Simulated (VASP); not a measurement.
# ZrTiN2 (R-3m) in VASP: single point with r2SCAN

Aim: the single point of ZrTiN2 with r2SCAN.

All numbers are computed with VASP 6.6.1; they aren't measurements. Logs are shortened: lines on timing, memory, paths and dates and some standing lists are left out, and cuts for length are marked.

### Step 1. The cell of the first run

The structure is trigonal, space group R-3m (No. 166). The conventional cell has a = 3.134 Å, b = 3.134 Å, c = 15.231 Å, α = 90.00°, β = 90.00°, γ = 120.00°. Zr (site symmetry -3m) has 6 N at 2.26 Å and 6 Ti at 3.12 Å and 6 Zr at 3.13 Å within 3.2 Å. Ti (site symmetry -3m) has 6 N at 2.16 Å within 2.9 Å. N (site symmetry 3m) has 3 Ti at 2.16 Å and 3 Zr at 2.26 Å and 3 N at 2.98 Å within 3.0 Å.

### Step 2. Single point, r2SCAN

Input file POSCAR:

```
ZrTiN2
1.0
    5.3897490784     -0.0051763316     -0.0031713751
    4.4816436927      2.9940427074     -0.0031713751
    4.4816436927      1.3569548342      2.6688902880
Zr Ti N
1 1 2
Direct
    0.5000000000      0.5000000000      0.5000000000
    0.0000000000      0.0000000000      0.0000000000
    0.7446033467      0.7446033467      0.7446033467
    0.2553966533      0.2553966533      0.2553966533
```

Input file INCAR.step1:

```
SYSTEM = ZrTiN2
PREC = Accurate
ENCUT = 660
ISMEAR = -1
SIGMA = 0.1
LREAL = .FALSE.
LASPH = .TRUE.
NELM = 120
NBANDS = 25
GGA = PE
ALGO = Normal
EDIFF = 1E-5
LWAVE = .TRUE.
LCHARG = .FALSE.
GGA_COMPAT = .FALSE.
```

Input file INCAR.step2:

```
SYSTEM = ZrTiN2
PREC = Accurate
ENCUT = 660
EDIFF = 1E-6
ISMEAR = -1
SIGMA = 0.1
LREAL = .FALSE.
LASPH = .TRUE.
NELM = 120
ALGO = Normal
ISIF = 2
LWAVE = .FALSE.
LCHARG = .FALSE.
METAGGA = R2SCAN
LMIXTAU = .TRUE.
NBANDS = 25
ISTART = 1
GGA_COMPAT = .FALSE.
```

Input file KPOINTS:

```
regular mesh
0
G
  8 8 8
  0 0 0
```

Potentials or basis: VASP PAW PBE potentials, release 64 (Zr_sv, Ti_sv, N).

The run is started by

```bash
> cat potpaw_PBE.64/Zr_sv/POTCAR potpaw_PBE.64/Ti_sv/POTCAR potpaw_PBE.64/N/POTCAR > POTCAR
> cp INCAR.step1 INCAR
> mpirun -np 1 vasp_std > vasp.out
> cp INCAR.step2 INCAR
> mpirun -np 1 vasp_std > vasp.out
```

OUTCAR:

```text
SYSTEM = ZrTiN2
   PREC = Accurate
   ENCUT = 660
   EDIFF = 1E-6
   ISMEAR = -1
   LREAL = .FALSE.
   LASPH = .TRUE.
   NELM = 120
   ISIF = 2
   METAGGA = R2SCAN
   ISTART = 1

 ion  position               nearest neighbor table
   1  0.500  0.500  0.500-   4 2.26   3 2.26   4 2.26   3 2.26   4 2.26   3 2.26   2 3.12   2 3.12
                             2 3.12   2 3.12   2 3.12   2 3.12
   2  0.000  0.000  0.000-   3 2.16   4 2.16   3 2.16   4 2.16   3 2.16   4 2.16   1 3.12   1 3.12
                             1 3.12   1 3.12   1 3.12   1 3.12
   3  0.745  0.745  0.745-   2 2.16   2 2.16   2 2.16   1 2.26   1 2.26   1 2.26
   4  0.255  0.255  0.255-   2 2.16   2 2.16   2 2.16   1 2.26   1 2.26   1 2.26

  LATTYP: Found a trigonal (rhomboedric) cell.
 ALAT       =     5.3897524971
 COS(alpha) =     0.8309782745

  Lattice vectors:

 A1 = (   5.3897490784,  -0.0051763316,  -0.0031713751)
 A2 = (   4.4816436927,   2.9940427074,  -0.0031713751)
 A3 = (   4.4816436927,   1.3569548342,   2.6688902880)

Analysis of symmetry for initial positions (statically):
=====================================================================
 Subroutine PRICEL returns:
 Original cell was already a primitive cell.

 Routine SETGRP: Setting up the symmetry group for a
 trigonal (rhombohedral) supercell.

 Subroutine GETGRP returns: Found 12 space group operations
 (whereof 12 operations were pure point group operations)
 out of a pool of 12 trial point group operations.

The static configuration has the point symmetry D_3d.

Analysis of symmetry for dynamics (positions and initial velocities):
=====================================================================
 Subroutine PRICEL returns:
 Original cell was already a primitive cell.

 Routine SETGRP: Setting up the symmetry group for a
 trigonal (rhombohedral) supercell.

 Subroutine GETGRP returns: Found 12 space group operations
 (whereof 12 operations were pure point group operations)
 out of a pool of 12 trial point group operations.

The dynamic configuration has the point symmetry D_3d.

 Subroutine INISYM returns: Found 12 space group operations
 (whereof 12 operations are pure point group operations),
 and found     1 'primitive' translations

----------------------------------------------------------------------------------------

                                     Primitive cell

  volume of cell :      43.1767

  direct lattice vectors                    reciprocal lattice vectors
     5.389749078 -0.005176332 -0.003171375     0.185171037 -0.277353929 -0.169926001
     4.481643693  2.994042707 -0.003171375     0.000220296  0.333486831 -0.169926001
     4.481643693  1.356954834  2.668890288     0.000220296  0.000066701  0.374283726

  length of vectors
     5.389752497  5.389752497  5.389752497     0.374283797  0.374283797  0.374283797

  position of ions in fractional coordinates (direct lattice)
     0.500000000  0.500000000  0.500000000
     0.000000000  0.000000000  0.000000000
     0.744603347  0.744603347  0.744603347
     0.255396653  0.255396653  0.255396653

  ion indices of the primitive-cell ions
   primitive index   ion index
                 1           1
                 2           2
                 3           3
                 4           4

----------------------------------------------------------------------------------------

 KPOINTS: regular mesh

Automatic generation of k-mesh.
 Grid dimensions read from file:
 generate k-points for:    8    8    8

 Generating k-lattice:

  Cartesian coordinates                     Fractional coordinates (reciprocal lattice)
     0.023146380 -0.034669241 -0.021240750     0.125000000  0.000000000  0.000000000
     0.000027537  0.041685854 -0.021240750     0.000000000  0.125000000 -0.000000000
     0.000027537  0.000008338  0.046785466     0.000000000  0.000000000  0.125000000

  Length of vectors
     0.046785475  0.046785475  0.046785475

  Shift w.r.t. Gamma in fractional coordinates (k-lattice)
     0.000000000  0.000000000  0.000000000

 Subroutine IBZKPT returns following result:
 ===========================================

 Found     65 irreducible k-points:

 Following reciprocal coordinates:
            Coordinates               Weight
  0.000000  0.000000  0.000000      1.000000
  0.125000  0.000000  0.000000      6.000000
  0.250000  0.000000  0.000000      6.000000
  0.375000  0.000000  0.000000      6.000000
  0.500000  0.000000  0.000000      3.000000
  0.125000  0.125000  0.000000      6.000000
[... 16 lines left out ...]
  0.250000  0.125000  0.125000      6.000000
  0.375000  0.125000  0.125000      6.000000
 [... further k-points ...]
   k-points           NKPTS =     65   k-points in BZ     NKDIM =     65   number of bands    NBANDS=     25
   number of dos      NEDOS =    301   number of ions     NIONS =      4
   total plane-waves  NPLWV = 110592
   dimension x,y,z NGX =    48 NGY =   48 NGZ =   48
   dimension x,y,z NGXF=    96 NGYF=   96 NGZF=   96
   ions per type =               1   1   2
   NGX,Y,Z   is equivalent  to a cutoff of  14.81, 14.81, 14.81 a.u.
   NGXF,Y,Z  is equivalent  to a cutoff of  29.61, 29.61, 29.61 a.u.
 SYSTEM =  ZrTiN2
   PREC   = accura    normal or accurate (medium, high low for compatibility)
   ISTART =      1    job   : 0-new  1-cont  2-samecut
   ICHARG =      0    charge: 1-file 2-atom 10-const
   ISPIN  =      1    spin polarized calculation?
   LNONCOLLINEAR =      F non collinear calculations
   LSORBIT =      F    spin-orbit coupling
   LASPH  =      T    aspherical Exc in radial PAW
   ENCUT  =  660.0 eV  48.51 Ry    6.96 a.u.  11.29 11.29 11.29*2*pi/ulx,y,z
   NELM   =    120;   NELMIN=  2; NELMDL=  0     # of ELM steps
   EDIFF  = 0.1E-05   stopping-criterion for ELM
   LREAL  =      F    real-space projection
   EDIFFG = 0.1E-04   stopping-criterion for IOM
   NSW    =      0    number of steps for IOM
   IBRION =     -1    ionic relax: 0-MD 1-quasi-New 2-CG
   NFREE  =      0    steps in history (QN), initial steepest desc. (CG)
   ISIF   =      2    stress and relaxation
   ISYM   =      2    0-nonsym 1-usesym 2-fastsym
   POTIM  = 0.5000    time-step for ionic-motion
   TEBEG  =    0.0;   TEEND  =   0.0 temperature during run
   PSTRESS=    0.0 pullay stress
   NELECT =      34.0000    total number of electrons
   NUPDOWN=      -1.0000    fix difference up-down
   EMIN   =  10.00;   EMAX   =-10.00  energy-range for DOS
   EFERMI =   0.00;   METHOD = LEGACY
   ISMEAR =    -1;   SIGMA  =   0.10  broadening in eV -4-tet -1-fermi 0-gaus
   EFERMI_NEDOS =   21; number of points for ismear=-14 and -15
   IALGO  =     38    algorithm
   IMIX   =      4    mixing-type and parameters
     AMIX     =   0.40;   BMIX     =  1.00
     AMIX_MAG =   1.60;   BMIX_MAG =  1.00
  volume/ion in A,a.u.               =      10.79        72.84
  Fermi-wavevector in a.u.,A,eV,Ry     =   1.511766  2.856824 31.095261  2.285437
  Thomas-Fermi vector in A             =   2.621780
   LORBIT       =      0    0 simple, 1 ext, 2 COOP (PROOUT), +10 PAW based schemes
   METAGGA = R2SCAN    functional components
   LHFCALC =     F    Hartree Fock is set to
   AEXX    =    0.0000 exact exchange contribution
   IVDW    =     0    specifies the selected vdW correction
   LEPSILON=     F    determine dielectric tensor
   LRPA    =     F    only Hartree local field effects (RPA)
 non-spin polarized calculation
  energy-cutoff  :      660.00
  volume of cell :       43.18
 maximum number of plane-waves:      1701
 NGX is ok and might be reduce to    48
   NGX = 23   NGY = 23   NGZ = 23

 number of electron      33.9999999 magnetization

 Free energy of the ion-electron system (eV)
  ---------------------------------------------------
  ext. energy  EPLUGINS =         0.00000000
  ---------------------------------------------------
  free energy    TOTEN  =       -61.66962376 eV

  energy without entropy =      -61.61410610  energy(sigma->0) =      -61.64186493

 E-fermi :  11.8833     XC(G=0): -13.5566

 val. band max:       11.8780287559   @ k =   0.3750   0.3750   0.2500
 cond. band min:      11.9064289568   @ k =  -0.3750   0.5000   0.2500
 fundamental gap:      0.0284002009
 Fermi energy:        11.8833076543

 k-point     1 :       0.0000    0.0000    0.0000
  band No.  band energies     occupation
      1     -48.4556      2.00000
      2     -39.4065      2.00000
      3     -23.7552      2.00000
      4     -23.5372      2.00000
      5     -23.5372      2.00000
      6     -17.0478      2.00000
[... 17 lines left out ...]
     24      14.5208      0.00000
     25      16.5350      0.00000

 k-point     2 :       0.1250    0.0000    0.0000
  band No.  band energies     occupation
      1     -48.4500      2.00000
      2     -39.3857      2.00000
      3     -23.7419      2.00000
      4     -23.5856      2.00000
      5     -23.5475      2.00000
      6     -17.0094      2.00000
[... 17 lines left out ...]
     24      14.5008      0.00000
     25      17.2957      0.00000

 k-point     3 :       0.2500    0.0000    0.0000
  band No.  band energies     occupation
      1     -48.4366      2.00000
      2     -39.3350      2.00000
      3     -23.7135      2.00000
      4     -23.6974      2.00000
      5     -23.5722      2.00000
      6     -16.9608      2.00000
[... 17 lines left out ...]
     24      15.2805      0.00000
     25      17.1363      0.00000

 k-point     4 :       0.3750    0.0000    0.0000
  band No.  band energies     occupation
      1     -48.4231      2.00000
      2     -39.2837      2.00000
      3     -23.8151      2.00000
      4     -23.6772      2.00000
      5     -23.5969      2.00000
      6     -17.3483      2.00000
[... 17 lines left out ...]
     24      15.8120      0.00000
     25      17.7250      0.00000
[... 477 lines left out ...]
 k-point    22 :       0.1250    0.1250    0.1250
  band No.  band energies     occupation
      1     -48.4555      2.00000
      2     -39.4067      2.00000
      3     -23.7524      2.00000
      4     -23.5372      2.00000
      5     -23.5372      2.00000
      6     -17.0567      2.00000
[... 17 lines left out ...]
     24      14.4009      0.00000
     25      16.6027      0.00000

 k-point    23 :       0.2500    0.1250    0.1250
  band No.  band energies     occupation
      1     -48.4500      2.00000
      2     -39.3859      2.00000
      3     -23.7383      2.00000
      4     -23.5857      2.00000
      5     -23.5474      2.00000
      6     -17.0210      2.00000
[... 17 lines left out ...]
     24      14.8595      0.00000
     25      17.2455      0.00000

 k-point    24 :       0.3750    0.1250    0.1250
  band No.  band energies     occupation
      1     -48.4365      2.00000
      2     -39.3352      2.00000
      3     -23.7132      2.00000
      4     -23.6955      2.00000
      5     -23.5722      2.00000
      6     -16.9568      2.00000
[... 17 lines left out ...]
     24      15.1075      0.00000
     25      16.6781      0.00000

 [... further k-points ...]

------------------------ aborting loop because EDIFF is reached ----------------------------------------

  FORCE on cell =-STRESS in cart. coord.  units (eV):
  Direction    XX          YY          ZZ          XY          YZ          ZX
  --------------------------------------------------------------------------------------
  -------------------------------------------------------------------------------------
  Total        0.2294759      0.2208428      0.2202985      0.0028778      0.0005338      0.0017631
  in kB        8.5152636      8.1949118      8.1747156      0.1067861      0.0198093      0.0654244
  external PRESSURE =       8.2949637 kB  Pullay stress =       0.0000000 kB

 VOLUME and BASIS-vectors are now :
 -----------------------------------------------------------------------------
  energy-cutoff  :      660.00
  volume of cell :       43.18
      direct lattice vectors                 reciprocal lattice vectors
     5.389749078 -0.005176332 -0.003171375     0.185171037 -0.277353929 -0.169926001
     4.481643693  2.994042707 -0.003171375     0.000220296  0.333486831 -0.169926001
     4.481643693  1.356954834  2.668890288     0.000220296  0.000066701  0.374283726

 POSITION                                       TOTAL-FORCE (eV/Angst)
 -----------------------------------------------------------------------------------
      7.17652      2.17291      1.33127        -0.000000      0.000000      0.000000
      0.00000      0.00000      0.00000        -0.000000      0.000000      0.000000
     10.68732      3.23591      1.98254         0.012411      0.003758      0.002302
      3.66572      1.10991      0.68001        -0.012411     -0.003758     -0.002302
 -----------------------------------------------------------------------------------
    total drift:                               -0.000000     -0.000000     -0.000000

  FREE ENERGIE OF THE ION-ELECTRON SYSTEM (eV)
  ---------------------------------------------------
  free  energy   TOTEN  =       -61.6696237588 eV

  energy  without entropy=      -61.6141061009  energy(sigma->0) =      -61.64186493
```

Wall time 33 min (1 thread of Oxide Virtual Turin-like, shared host); peak memory 0.4 GiB.

Results:

```
Free energy            : -61.6696 eV
Pressure               : 0.8 GPa
Largest force          : 0.013 eV/Å
Band gap on the k mesh : zero (bands 17 and 18 overlap by 1.29 eV)
```

Forces in eV/Å, atoms in the order of the input:
```
Zr   0.000  0.000  0.000
Ti   0.000  0.000  0.000
N    0.012  0.004  0.002
N   -0.012 -0.004 -0.002
```

Caveat: the PAW data sets were made with another functional, which shifts forces and pressure a little.

The gap in the log of VASP goes by the Fermi energy; the results here count the filled bands.